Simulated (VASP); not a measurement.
# RhCl3 (RhCl3 monolayer (from C2/m)) in VASP: single point with PBEsol

Aim: the single point of RhCl3 (RhCl3 monolayer (from C2/m)) with PBEsol.

All numbers are computed with VASP 6.6.1; they aren't measurements. Logs are shortened: lines on timing, memory, paths and dates and some standing lists are left out, and cuts for length are marked.

**1. The cell of the first run**

The cell holds a slab with vacuum, 8 atoms: a = 5.958 Å, b = 5.958 Å, c = 32.000 Å, α = 90.00°, β = 90.00°, γ = 120.00°.

**2. Single point, PBEsol**

INCAR

```
SYSTEM = RhCl3
  PREC = Accurate
  ENCUT = 520
  EDIFF = 1E-7
  ISMEAR = 0
  SIGMA = 0.01
  LREAL = .False.
  LASPH = .True.
  NELM = 80
  ALGO = Normal
  ISIF = 2
  LWAVE = .False.
  LCHARG = .False.
  LDIPOL = .True.
  IDIPOL = 3
  DIPOL = 0.5 0.5 0.500
  GGA = PS
  NBANDS = 46
```

KPOINTS

```
Automatic mesh
0
Gamma
  2 2 1
  0 0 0
```

POSCAR

```
RhCl3
1.0
    5.9583606845     -0.0012725926      0.0000000000
   -2.9778087480      5.1608835219      0.0000000000
    0.0000000000      0.0000000000     32.0000000000
Rh Cl
2 6
Direct
    0.6803093198      0.0136710052      0.5000000000
    0.0136710052      0.6803093198      0.5000000000
   -0.0045075897      0.9954924103      0.5403746746
    0.3470546272      0.6987509673      0.5404045471
    0.6987509673      0.3470546272      0.5404045471
    0.6984879147      0.6984879147      0.4596253254
    0.9952293577      0.3469256978      0.4595954529
    0.3469256978      0.9952293577      0.4595954529
```

Potentials or basis: VASP PAW PBE potentials, release 64 (Rh_pv, Cl).

Run with:

```sh
$ cat potpaw_PBE.64/Rh_pv/POTCAR potpaw_PBE.64/Cl/POTCAR > POTCAR
$ mpirun -np 1 vasp_std > vasp.out
```

OUTCAR:

```text
SYSTEM = RhCl3
   PREC = Accurate
   ENCUT = 520
   EDIFF = 1E-7
   ISMEAR = 0
   LREAL = .False.
   LASPH = .True.
   NELM = 80
   ISIF = 2
   GGA = PS

 ion  position               nearest neighbor table
   1  0.680  0.014  0.500-   4 2.33   7 2.33   3 2.33   6 2.33   8 2.33   5 2.33
   2  0.014  0.680  0.500-   8 2.33   5 2.33   6 2.33   3 2.33   4 2.33   7 2.33
   3  0.995  0.995  0.540-   1 2.33   2 2.33
   4  0.347  0.699  0.540-   1 2.33   2 2.33
   5  0.699  0.347  0.540-   2 2.33   1 2.33
   6  0.698  0.698  0.460-   2 2.33   1 2.33
   7  0.995  0.347  0.460-   1 2.33   2 2.33
   8  0.347  0.995  0.460-   2 2.33   1 2.33

  LATTYP: Found a base centered orthorhombic cell.
 ALAT       =     5.9586302778
 B/A-ratio  =     1.7319463725
 C/A-ratio  =     5.3703617288

  Lattice vectors:

 A1 = (   5.9583606845,  -0.0012725926,   0.0000000000)
 A2 = (  -2.9778087480,   5.1608835219,   0.0000000000)
 A3 = (   0.0000000000,   0.0000000000,  32.0000000000)

Analysis of symmetry for initial positions (statically):
=====================================================================
 Subroutine PRICEL returns:
 Original cell was already a primitive cell.

 Routine SETGRP: Setting up the symmetry group for a
 base centered orthorhombic supercell.

 Subroutine GETGRP returns: Found  4 space group operations
 (whereof  2 operations were pure point group operations)
 out of a pool of  8 trial point group operations.

The static configuration has the point symmetry C_1h.
 The point group associated with its full space group is C_2h.

Analysis of symmetry for dynamics (positions and initial velocities):
=====================================================================
 Subroutine PRICEL returns:
 Original cell was already a primitive cell.

 Routine SETGRP: Setting up the symmetry group for a
 base centered orthorhombic supercell.

 Subroutine GETGRP returns: Found  4 space group operations
 (whereof  2 operations were pure point group operations)
 out of a pool of  8 trial point group operations.

The dynamic configuration has the point symmetry C_1h.
 The point group associated with its full space group is C_2h.

 Subroutine INISYM returns: Found  4 space group operations
 (whereof  2 operations are pure point group operations),
 and found     1 'primitive' translations

----------------------------------------------------------------------------------------

                                     Primitive cell

  volume of cell :     983.8917

  direct lattice vectors                    reciprocal lattice vectors
     5.958360684 -0.001272593  0.000000000     0.167852083  0.096849967  0.000000000
    -2.977808748  5.160883522  0.000000000     0.000041390  0.193789154  0.000000000
     0.000000000  0.000000000 32.000000000     0.000000000  0.000000000  0.031250000

  length of vectors
     5.958360820  5.958360820 32.000000000     0.193789158  0.193789158  0.031250000

  position of ions in fractional coordinates (direct lattice)
     0.680309320  0.013671005  0.500000000
     0.013671005  0.680309320  0.500000000
     0.995492410  0.995492410  0.540374675
     0.347054627  0.698750967  0.540404547
     0.698750967  0.347054627  0.540404547
     0.698487915  0.698487915  0.459625325
     0.995229358  0.346925698  0.459595453
     0.346925698  0.995229358  0.459595453

  ion indices of the primitive-cell ions
   primitive index   ion index
                 1           1
                 2           2
                 3           3
                 4           4
                 5           5
                 6           6
                 7           7
                 8           8

----------------------------------------------------------------------------------------

 KPOINTS: Automatic mesh

Automatic generation of k-mesh.
 Grid dimensions read from file:
 generate k-points for:    2    2    1

 Generating k-lattice:

  Cartesian coordinates                     Fractional coordinates (reciprocal lattice)
     0.083926041  0.048424984  0.000000000     0.500000000  0.000000000  0.000000000
     0.000020695  0.096894577  0.000000000     0.000000000  0.500000000  0.000000000
     0.000000000  0.000000000  0.031250000     0.000000000  0.000000000  1.000000000

  Length of vectors
     0.096894579  0.096894579  0.031250000

  Shift w.r.t. Gamma in fractional coordinates (k-lattice)
     0.000000000  0.000000000  0.000000000

 Subroutine IBZKPT returns following result:
 ===========================================

 Found      3 irreducible k-points:

 Following reciprocal coordinates:
            Coordinates               Weight
  0.000000  0.000000  0.000000      1.000000
  0.500000  0.000000  0.000000      2.000000
  0.500000  0.500000  0.000000      1.000000
   k-points           NKPTS =      3   k-points in BZ     NKDIM =      3   number of bands    NBANDS=     46
   number of dos      NEDOS =    301   number of ions     NIONS =      8
   total plane-waves  NPLWV = 552960
   dimension x,y,z NGX =    48 NGY =   48 NGZ =  240
   dimension x,y,z NGXF=    96 NGYF=   96 NGZF=  480
   ions per type =               2   6
   NGX,Y,Z   is equivalent  to a cutoff of  13.39, 13.39, 12.47 a.u.
   NGXF,Y,Z  is equivalent  to a cutoff of  26.79, 26.79, 24.94 a.u.
 SYSTEM =  RhCl3
   PREC   = accura    normal or accurate (medium, high low for compatibility)
   ISTART =      0    job   : 0-new  1-cont  2-samecut
   ICHARG =      2    charge: 1-file 2-atom 10-const
   ISPIN  =      1    spin polarized calculation?
   LNONCOLLINEAR =      F non collinear calculations
   LSORBIT =      F    spin-orbit coupling
   LASPH  =      T    aspherical Exc in radial PAW
   ENCUT  =  520.0 eV  38.22 Ry    6.18 a.u.  11.08 11.08 59.50*2*pi/ulx,y,z
   NELM   =     80;   NELMIN=  2; NELMDL= -5     # of ELM steps
   EDIFF  = 0.1E-06   stopping-criterion for ELM
   LREAL  =      F    real-space projection
   EDIFFG = 0.1E-05   stopping-criterion for IOM
   NSW    =      0    number of steps for IOM
   IBRION =     -1    ionic relax: 0-MD 1-quasi-New 2-CG
   NFREE  =      0    steps in history (QN), initial steepest desc. (CG)
   ISIF   =      2    stress and relaxation
   ISYM   =      2    0-nonsym 1-usesym 2-fastsym
   POTIM  = 0.5000    time-step for ionic-motion
   TEBEG  =    0.0;   TEEND  =   0.0 temperature during run
   PSTRESS=    0.0 pullay stress
   NELECT =      72.0000    total number of electrons
   NUPDOWN=      -1.0000    fix difference up-down
   EMIN   =  10.00;   EMAX   =-10.00  energy-range for DOS
   EFERMI =   0.00;   METHOD = LEGACY
   ISMEAR =     0;   SIGMA  =   0.01  broadening in eV -4-tet -1-fermi 0-gaus
   EFERMI_NEDOS =   21; number of points for ismear=-14 and -15
   IALGO  =     38    algorithm
   IMIX   =      4    mixing-type and parameters
     AMIX     =   0.40;   BMIX     =  1.00
     AMIX_MAG =   1.60;   BMIX_MAG =  1.00
  volume/ion in A,a.u.               =     122.99       829.95
  Fermi-wavevector in a.u.,A,eV,Ry     =   0.684757  1.294003  6.379667  0.468892
  Thomas-Fermi vector in A             =   1.764502
   LORBIT       =      0    0 simple, 1 ext, 2 COOP (PROOUT), +10 PAW based schemes
   GGA     = PS    functional components
   LHFCALC =     F    Hartree Fock is set to
   AEXX    =    0.0000 exact exchange contribution
   IVDW    =     0    specifies the selected vdW correction
   LEPSILON=     F    determine dielectric tensor
   LRPA    =     F    only Hartree local field effects (RPA)
 non-spin polarized calculation
 Gauss-broadening in eV      SIGMA  =   0.01
  energy-cutoff  :      520.00
  volume of cell :      983.89
 maximum number of plane-waves:     26536
 NGX is ok and might be reduce to    48
   NGX = 23   NGY = 23   NGZ =119

 number of electron      71.9999997 magnetization

 dipolmoment           0.000000      0.000000      0.000000 electrons x Angstroem

 Free energy of the ion-electron system (eV)
  ---------------------------------------------------
  ext. energy  EPLUGINS =         0.00000000
  ---------------------------------------------------
  free energy    TOTEN  =       -33.52534242 eV

  energy without entropy =      -33.52534242  energy(sigma->0) =      -33.52534242

 E-fermi :  -4.6299     XC(G=0):  -1.9455

 val. band max:       -4.8165070219   @ k =   0.5000   0.0000   0.0000
 cond. band min:      -3.0614768705   @ k =   0.5000   0.5000   0.0000
 fundamental gap:      1.7550301515
 Fermi energy:        -4.6298571349

 k-point     1 :       0.0000    0.0000    0.0000
  band No.  band energies     occupation
      1     -50.9824      2.00000
      2     -50.9818      2.00000
      3     -50.9599      2.00000
      4     -50.9594      2.00000
      5     -50.9472      2.00000
      6     -50.9412      2.00000
[... 38 lines left out ...]
     45       2.1199      0.00000
     46       2.4487      0.00000

 k-point     2 :       0.5000    0.0000    0.0000
  band No.  band energies     occupation
      1     -50.9835      2.00000
      2     -50.9763      2.00000
      3     -50.9658      2.00000
      4     -50.9581      2.00000
      5     -50.9452      2.00000
      6     -50.9432      2.00000
[... 38 lines left out ...]
     45       2.5433      0.00000
     46       2.8994      0.00000

 k-point     3 :       0.5000    0.5000    0.0000
  band No.  band energies     occupation
      1     -50.9839      2.00000
      2     -50.9759      2.00000
      3     -50.9654      2.00000
      4     -50.9584      2.00000
      5     -50.9452      2.00000
      6     -50.9432      2.00000
[... 38 lines left out ...]
     45       2.5432      0.00000
     46       2.9005      0.00000

------------------------ aborting loop because EDIFF is reached ----------------------------------------

 vacuum level on the upper side and lower side of the slab       (xc-potential included)        -0.006        -0.006

  FORCE on cell =-STRESS in cart. coord.  units (eV):
  Direction    XX          YY          ZZ          XY          YZ          ZX
  --------------------------------------------------------------------------------------
  -------------------------------------------------------------------------------------
  Total       -0.2391182     -0.2347691     -0.1501898      0.0037706     -0.0132734     -0.0076678
  in kB       -0.3893820     -0.3822999     -0.2445704      0.0061400     -0.0216146     -0.0124862
  external PRESSURE =      -0.3387507 kB  Pullay stress =       0.0000000 kB

 VOLUME and BASIS-vectors are now :
 -----------------------------------------------------------------------------
  energy-cutoff  :      520.00
  volume of cell :      983.89
      direct lattice vectors                 reciprocal lattice vectors
     5.958360684 -0.001272593  0.000000000     0.167852083  0.096849967  0.000000000
    -2.977808748  5.160883522  0.000000000     0.000041390  0.193789154  0.000000000
     0.000000000  0.000000000 32.000000000     0.000000000  0.000000000  0.031250000

 POSITION                                       TOTAL-FORCE (eV/Angst)
 -----------------------------------------------------------------------------------
      4.01282      0.06969     16.00000         0.001779     -0.001028      0.000000
     -1.94437      3.51098     16.00000        -0.001779      0.001028      0.000000
      2.96712      5.13635     17.29199        -0.000793     -0.001372     -0.007601
     -0.01287      3.60573     17.29295        -0.000757     -0.002056     -0.008671
      3.12995      1.79022     17.29295        -0.001403     -0.001683     -0.008671
      2.08188      3.60393     14.70801         0.000793      0.001372      0.007601
      4.89686      1.78918     14.70705         0.001403      0.001683      0.008671
     -0.89649      5.13582     14.70705         0.000757      0.002056      0.008671
 -----------------------------------------------------------------------------------
    total drift:                               -0.000048     -0.000083      0.000004

  FREE ENERGIE OF THE ION-ELECTRON SYSTEM (eV)
  ---------------------------------------------------
  free  energy   TOTEN  =       -33.5253424180 eV

  energy  without entropy=      -33.5253424180  energy(sigma->0) =      -33.52534242

 vacuum level on the upper side and lower side of the slab         1.636         1.636
```

Wall time 4.2 min (1 thread of AMD EPYC 9R45 (Zen 5), shared host); peak memory 0.91 GiB.

Results:

* Free energy: -33.5253 eV
* Largest force: 0.009 eV/Å
* Band gap on the k mesh: 1.75 eV, indirect (the least direct gap lies 0.5 meV higher)

Forces in eV/Å, atoms in the order of the input:
```
Rh   0.002 -0.001  0.000
Rh  -0.002  0.001  0.000
Cl  -0.001 -0.001 -0.008
Cl  -0.001 -0.002 -0.009
Cl  -0.001 -0.002 -0.009
Cl   0.001  0.001  0.008
Cl   0.001  0.002  0.009
Cl   0.001  0.002  0.009
```

Caveat: the k points lie up to 0.61 Å⁻¹ apart; the PAW data sets were made with another functional, which shifts forces and pressure a little.
